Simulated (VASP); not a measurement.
# Bi2Te3 (R-3m) in VASP: single point with PBE

Aim: the single point of Bi2Te3 with PBE.

All numbers are computed with VASP 6.6.1; they aren't measurements. Logs are shortened: lines on timing, memory, paths and dates and some standing lists are left out, and cuts for length are marked.

**1. The cell of the first run**

The structure is trigonal, space group R-3m (No. 166). The conventional cell has a = 4.386 Å, b = 4.386 Å, c = 30.497 Å, α = 90.00°, β = 90.00°, γ = 120.00°. Bi (site symmetry 3m) has 6 Te at 3.06 to 3.24 Å within 4.0 Å. Te (site symmetry -3m) has 6 Bi at 3.24 Å and 12 Te at 4.39 to 4.52 Å within 4.6 Å. Within 4.0 Å of Te (site symmetry 3m) lie 3 Bi at 3.06 Å and 3 Te at 3.69 Å.

**2. Single point, PBE**

INCAR reads:

```
PREC = Accurate
ENCUT = 520
EDIFF = 1E-6
ISMEAR = 0
SIGMA = 0.01
LREAL = F
LASPH = T
NELM = 100
ALGO = Normal
ISIF = 2
LWAVE = F
LCHARG = F
GGA = PE
NBANDS = 32
```

KPOINTS reads:

```
Automatic mesh
0
Gamma
  9 9 9
```

POSCAR reads:

```
Bi2Te3
1.0
    2.1929998785      1.2661290702     10.1656670000
   -2.1929998785      1.2661290702     10.1656670000
    0.0000000000     -2.5322581403     10.1656670000
Bi Te
2 3
Direct
    0.3996050161      0.3996050161      0.3996050161
    0.6003949839      0.6003949839      0.6003949839
    1.0000000000      0.0000000000      0.0000000000
    0.2105675297      0.2105675297      0.2105675297
    0.7894324703      0.7894324703      0.7894324703
```

Potentials or basis: VASP PAW PBE potentials, release 64 (Bi_d, Te).

Started as:

```
cat potpaw_PBE.64/Bi_d/POTCAR potpaw_PBE.64/Te/POTCAR > POTCAR
mpirun -np 1 vasp_std > vasp.out
```

OUTCAR:

```text
PREC = Accurate
   ENCUT = 520
   EDIFF = 1E-6
   ISMEAR = 0
   LREAL = F
   LASPH = T
   NELM = 100
   ISIF = 2
   GGA = PE

 ion  position               nearest neighbor table
   1  0.400  0.400  0.400-   5 3.06   5 3.06   5 3.06   3 3.24   3 3.24   3 3.24
   2  0.600  0.600  0.600-   4 3.06   4 3.06   4 3.06   3 3.24   3 3.24   3 3.24
   3  0.000  0.000  0.000-   2 3.24   1 3.24   2 3.24   2 3.24   1 3.24   1 3.24
   4  0.211  0.211  0.211-   2 3.06   2 3.06   2 3.06
   5  0.789  0.789  0.789-   1 3.06   1 3.06   1 3.06

  LATTYP: Found a trigonal (rhomboedric) cell.
 ALAT       =    10.4763121777
 COS(alpha) =     0.9123624257

  Lattice vectors:

 A1 = (   2.1929998785,   1.2661290702,  10.1656670000)
 A2 = (  -2.1929998785,   1.2661290702,  10.1656670000)
 A3 = (   0.0000000000,  -2.5322581403,  10.1656670000)

Analysis of symmetry for initial positions (statically):
=====================================================================
 Subroutine PRICEL returns:
 Original cell was already a primitive cell.

 Routine SETGRP: Setting up the symmetry group for a
 trigonal (rhombohedral) supercell.

 Subroutine GETGRP returns: Found 12 space group operations
 (whereof 12 operations were pure point group operations)
 out of a pool of 12 trial point group operations.

The static configuration has the point symmetry D_3d.

Analysis of symmetry for dynamics (positions and initial velocities):
=====================================================================
 Subroutine PRICEL returns:
 Original cell was already a primitive cell.

 Routine SETGRP: Setting up the symmetry group for a
 trigonal (rhombohedral) supercell.

 Subroutine GETGRP returns: Found 12 space group operations
 (whereof 12 operations were pure point group operations)
 out of a pool of 12 trial point group operations.

The dynamic configuration has the point symmetry D_3d.

 Subroutine INISYM returns: Found 12 space group operations
 (whereof 12 operations are pure point group operations),
 and found     1 'primitive' translations

----------------------------------------------------------------------------------------

                                     Primitive cell

  volume of cell :     169.3572

  direct lattice vectors                    reciprocal lattice vectors
     2.192999879  1.266129070 10.165667000     0.227998189  0.131634816  0.032790109
    -2.192999879  1.266129070 10.165667000    -0.227998189  0.131634816  0.032790109
     0.000000000 -2.532258140 10.165667000     0.000000000 -0.263269631  0.032790109

  length of vectors
    10.476312178 10.476312178 10.476312178     0.265303769  0.265303769  0.265303769

  position of ions in fractional coordinates (direct lattice)
     0.399605016  0.399605016  0.399605016
     0.600394984  0.600394984  0.600394984
     0.000000000  0.000000000  0.000000000
     0.210567530  0.210567530  0.210567530
     0.789432470  0.789432470  0.789432470

  ion indices of the primitive-cell ions
   primitive index   ion index
                 1           1
                 2           2
                 3           3
                 4           4
                 5           5

----------------------------------------------------------------------------------------

 KPOINTS: Automatic mesh

Automatic generation of k-mesh.
 Grid dimensions read from file:
 generate k-points for:    9    9    9

 Generating k-lattice:

  Cartesian coordinates                     Fractional coordinates (reciprocal lattice)
     0.025333132  0.014626091  0.003643345     0.111111111  0.000000000  0.000000000
    -0.025333132  0.014626091  0.003643345     0.000000000  0.111111111  0.000000000
     0.000000000 -0.029252181  0.003643345     0.000000000  0.000000000  0.111111111

  Length of vectors
     0.029478197  0.029478197  0.029478197

  Shift w.r.t. Gamma in fractional coordinates (k-lattice)
     0.000000000  0.000000000  0.000000000

 Subroutine IBZKPT returns following result:
 ===========================================

 Found     85 irreducible k-points:

 Following reciprocal coordinates:
            Coordinates               Weight
  0.000000  0.000000  0.000000      1.000000
  0.111111  0.000000 -0.000000      6.000000
  0.222222  0.000000  0.000000      6.000000
  0.333333  0.000000  0.000000      6.000000
  0.444444  0.000000  0.000000      6.000000
  0.111111  0.111111 -0.000000      6.000000
[... 16 lines left out ...]
 -0.333333  0.333333  0.000000      6.000000
  0.444444  0.444444  0.000000      6.000000
 [... further k-points ...]
   k-points           NKPTS =     85   k-points in BZ     NKDIM =     85   number of bands    NBANDS=     32
   number of dos      NEDOS =    301   number of ions     NIONS =      5
   total plane-waves  NPLWV = 512000
   dimension x,y,z NGX =    80 NGY =   80 NGZ =   80
   dimension x,y,z NGXF=   160 NGYF=  160 NGZF=  160
   ions per type =               2   3
   NGX,Y,Z   is equivalent  to a cutoff of  12.69, 12.69, 12.69 a.u.
   NGXF,Y,Z  is equivalent  to a cutoff of  25.39, 25.39, 25.39 a.u.
 SYSTEM =  unknown system
   PREC   = accura    normal or accurate (medium, high low for compatibility)
   ISTART =      0    job   : 0-new  1-cont  2-samecut
   ICHARG =      2    charge: 1-file 2-atom 10-const
   ISPIN  =      1    spin polarized calculation?
   LNONCOLLINEAR =      F non collinear calculations
   LSORBIT =      F    spin-orbit coupling
   LASPH  =      T    aspherical Exc in radial PAW
   ENCUT  =  520.0 eV  38.22 Ry    6.18 a.u.  19.48 19.48 19.48*2*pi/ulx,y,z
   NELM   =    100;   NELMIN=  2; NELMDL= -5     # of ELM steps
   EDIFF  = 0.1E-05   stopping-criterion for ELM
   LREAL  =      F    real-space projection
[... 7 lines left out ...]
   TEBEG  =    0.0;   TEEND  =   0.0 temperature during run
   PSTRESS=    0.0 pullay stress
   NELECT =      48.0000    total number of electrons
   NUPDOWN=      -1.0000    fix difference up-down
   EMIN   =  10.00;   EMAX   =-10.00  energy-range for DOS
   EFERMI =   0.00;   METHOD = LEGACY
   ISMEAR =     0;   SIGMA  =   0.01  broadening in eV -4-tet -1-fermi 0-gaus
   EFERMI_NEDOS =   21; number of points for ismear=-14 and -15
   IALGO  =     38    algorithm
   IMIX   =      4    mixing-type and parameters
     AMIX     =   0.40;   BMIX     =  1.00
     AMIX_MAG =   1.60;   BMIX_MAG =  1.00
  volume/ion in A,a.u.               =      33.87       228.58
  Fermi-wavevector in a.u.,A,eV,Ry     =   1.075360  2.032136 15.733774  1.156400
  Thomas-Fermi vector in A             =   2.211215
   LORBIT       =      0    0 simple, 1 ext, 2 COOP (PROOUT), +10 PAW based schemes
   GGA     = PE    functional components
   LHFCALC =     F    Hartree Fock is set to
   AEXX    =    0.0000 exact exchange contribution
   IVDW    =     0    specifies the selected vdW correction
   LEPSILON=     F    determine dielectric tensor
   LRPA    =     F    only Hartree local field effects (RPA)
 non-spin polarized calculation
 Gauss-broadening in eV      SIGMA  =   0.01
  energy-cutoff  :      520.00
  volume of cell :      169.36
 maximum number of plane-waves:      4580
 NGX is ok and might be reduce to    80
   NGX = 39   NGY = 39   NGZ = 39

 number of electron      48.0000003 magnetization

 Free energy of the ion-electron system (eV)
  ---------------------------------------------------
  ext. energy  EPLUGINS =         0.00000000
  ---------------------------------------------------
  free energy    TOTEN  =       -18.33418264 eV

  energy without entropy =      -18.33418264  energy(sigma->0) =      -18.33418264

 E-fermi :   6.2554     XC(G=0):  -9.3216

 val. band max:        6.1969394695   @ k =   0.0000   0.0000   0.0000
 cond. band min:       6.4784523103   @ k =   0.0000   0.0000   0.0000
 fundamental gap:      0.2815128409
 Fermi energy:         6.2553910969

 k-point     1 :       0.0000    0.0000    0.0000
  band No.  band energies     occupation
      1     -16.9993      2.00000
      2     -16.9993      2.00000
      3     -16.9977      2.00000
      4     -16.9977      2.00000
      5     -16.9916      2.00000
      6     -16.9902      2.00000
[... 24 lines left out ...]
     31      11.0606      0.00000
     32      11.6303      0.00000

 k-point     2 :       0.1111    0.0000   -0.0000
  band No.  band energies     occupation
      1     -17.0004      2.00000
      2     -16.9986      2.00000
      3     -16.9981      2.00000
      4     -16.9965      2.00000
      5     -16.9907      2.00000
      6     -16.9895      2.00000
[... 24 lines left out ...]
     31      10.7754      0.00000
     32      11.1792      0.00000

 k-point     3 :       0.2222    0.0000    0.0000
  band No.  band energies     occupation
      1     -17.0034      2.00000
      2     -17.0013      2.00000
      3     -16.9958      2.00000
      4     -16.9942      2.00000
      5     -16.9904      2.00000
      6     -16.9881      2.00000
[... 24 lines left out ...]
     31      10.0738      0.00000
     32      11.4493      0.00000

 k-point     4 :       0.3333    0.0000    0.0000
  band No.  band energies     occupation
      1     -17.0073      2.00000
      2     -17.0047      2.00000
      3     -16.9947      2.00000
      4     -16.9924      2.00000
      5     -16.9919      2.00000
      6     -16.9895      2.00000
[... 24 lines left out ...]
     31      10.3849      0.00000
     32      11.4311      0.00000

 k-point     5 :       0.4444    0.0000    0.0000
  band No.  band energies     occupation
      1     -17.0099      2.00000
      2     -17.0070      2.00000
      3     -16.9947      2.00000
      4     -16.9928      2.00000
      5     -16.9918      2.00000
      6     -16.9904      2.00000
[... 584 lines left out ...]
     31      10.3961      0.00000
     32      11.8904      0.00000

 k-point    22 :      -0.4444    0.3333    0.0000
  band No.  band energies     occupation
      1     -17.0056      2.00000
      2     -17.0039      2.00000
      3     -16.9983      2.00000
      4     -16.9949      2.00000
      5     -16.9889      2.00000
      6     -16.9873      2.00000
[... 24 lines left out ...]
     31      10.7071      0.00000
     32      12.1465      0.00000

 k-point    23 :      -0.3333    0.3333    0.0000
  band No.  band energies     occupation
      1     -17.0027      2.00000
      2     -17.0027      2.00000
      3     -17.0014      2.00000
      4     -16.9962      2.00000
      5     -16.9853      2.00000
      6     -16.9852      2.00000
[... 24 lines left out ...]
     31      11.6550      0.00000
     32      12.1130      0.00000

 k-point    24 :       0.4444    0.4444    0.0000
  band No.  band energies     occupation
      1     -17.0098      2.00000
      2     -17.0070      2.00000
      3     -16.9947      2.00000
      4     -16.9928      2.00000
      5     -16.9918      2.00000
      6     -16.9904      2.00000
[... 24 lines left out ...]
     31      11.0674      0.00000
     32      11.8589      0.00000

 [... further k-points ...]

------------------------ aborting loop because EDIFF is reached ----------------------------------------

  FORCE on cell =-STRESS in cart. coord.  units (eV):
  Direction    XX          YY          ZZ          XY          YZ          ZX
  --------------------------------------------------------------------------------------
  -------------------------------------------------------------------------------------
  Total        2.3462796      2.3462796      2.3701132      0.0000000      0.0000000     -0.0000000
  in kB       22.1966085     22.1966085     22.4220826      0.0000000      0.0000000     -0.0000000
  external PRESSURE =      22.2717665 kB  Pullay stress =       0.0000000 kB

 VOLUME and BASIS-vectors are now :
 -----------------------------------------------------------------------------
  energy-cutoff  :      520.00
  volume of cell :      169.36
      direct lattice vectors                 reciprocal lattice vectors
     2.192999879  1.266129070 10.165667000     0.227998189  0.131634816  0.032790109
    -2.192999879  1.266129070 10.165667000    -0.227998189  0.131634816  0.032790109
     0.000000000 -2.532258140 10.165667000     0.000000000 -0.263269631  0.032790109

 POSITION                                       TOTAL-FORCE (eV/Angst)
 -----------------------------------------------------------------------------------
      0.00000      0.00000     12.18675         0.000000     -0.000000     -0.018892
      0.00000      0.00000     18.31025         0.000000      0.000000      0.018892
      0.00000      0.00000      0.00000         0.000000     -0.000000      0.000000
      0.00000      0.00000      6.42168         0.000000     -0.000000     -0.098041
      0.00000      0.00000     24.07532         0.000000      0.000000      0.098041
 -----------------------------------------------------------------------------------
    total drift:                                0.000000      0.000000      0.000000

  FREE ENERGIE OF THE ION-ELECTRON SYSTEM (eV)
  ---------------------------------------------------
  free  energy   TOTEN  =       -18.3341826378 eV

  energy  without entropy=      -18.3341826378  energy(sigma->0) =      -18.33418264
```

Wall time 54 min (1 thread of AMD EPYC 7R43 (Zen 3), shared host); peak memory 1.1 GiB.

Results:

- Free energy: -18.3342 eV
- Pressure: 2.2 GPa
- Largest force: 0.098 eV/Å
- Band gap on the k mesh: 0.28 eV

Forces on the atoms (eV/Å):
```
Bi   0.000  0.000 -0.019
Bi   0.000  0.000  0.019
Te   0.000  0.000  0.000
Te   0.000  0.000 -0.098
Te   0.000  0.000  0.098
```

Caveat: spin-orbit coupling is left out, which moves the levels of the heavy elements; an odd mesh through Γ misses points on the zone boundary, where band edges can lie.
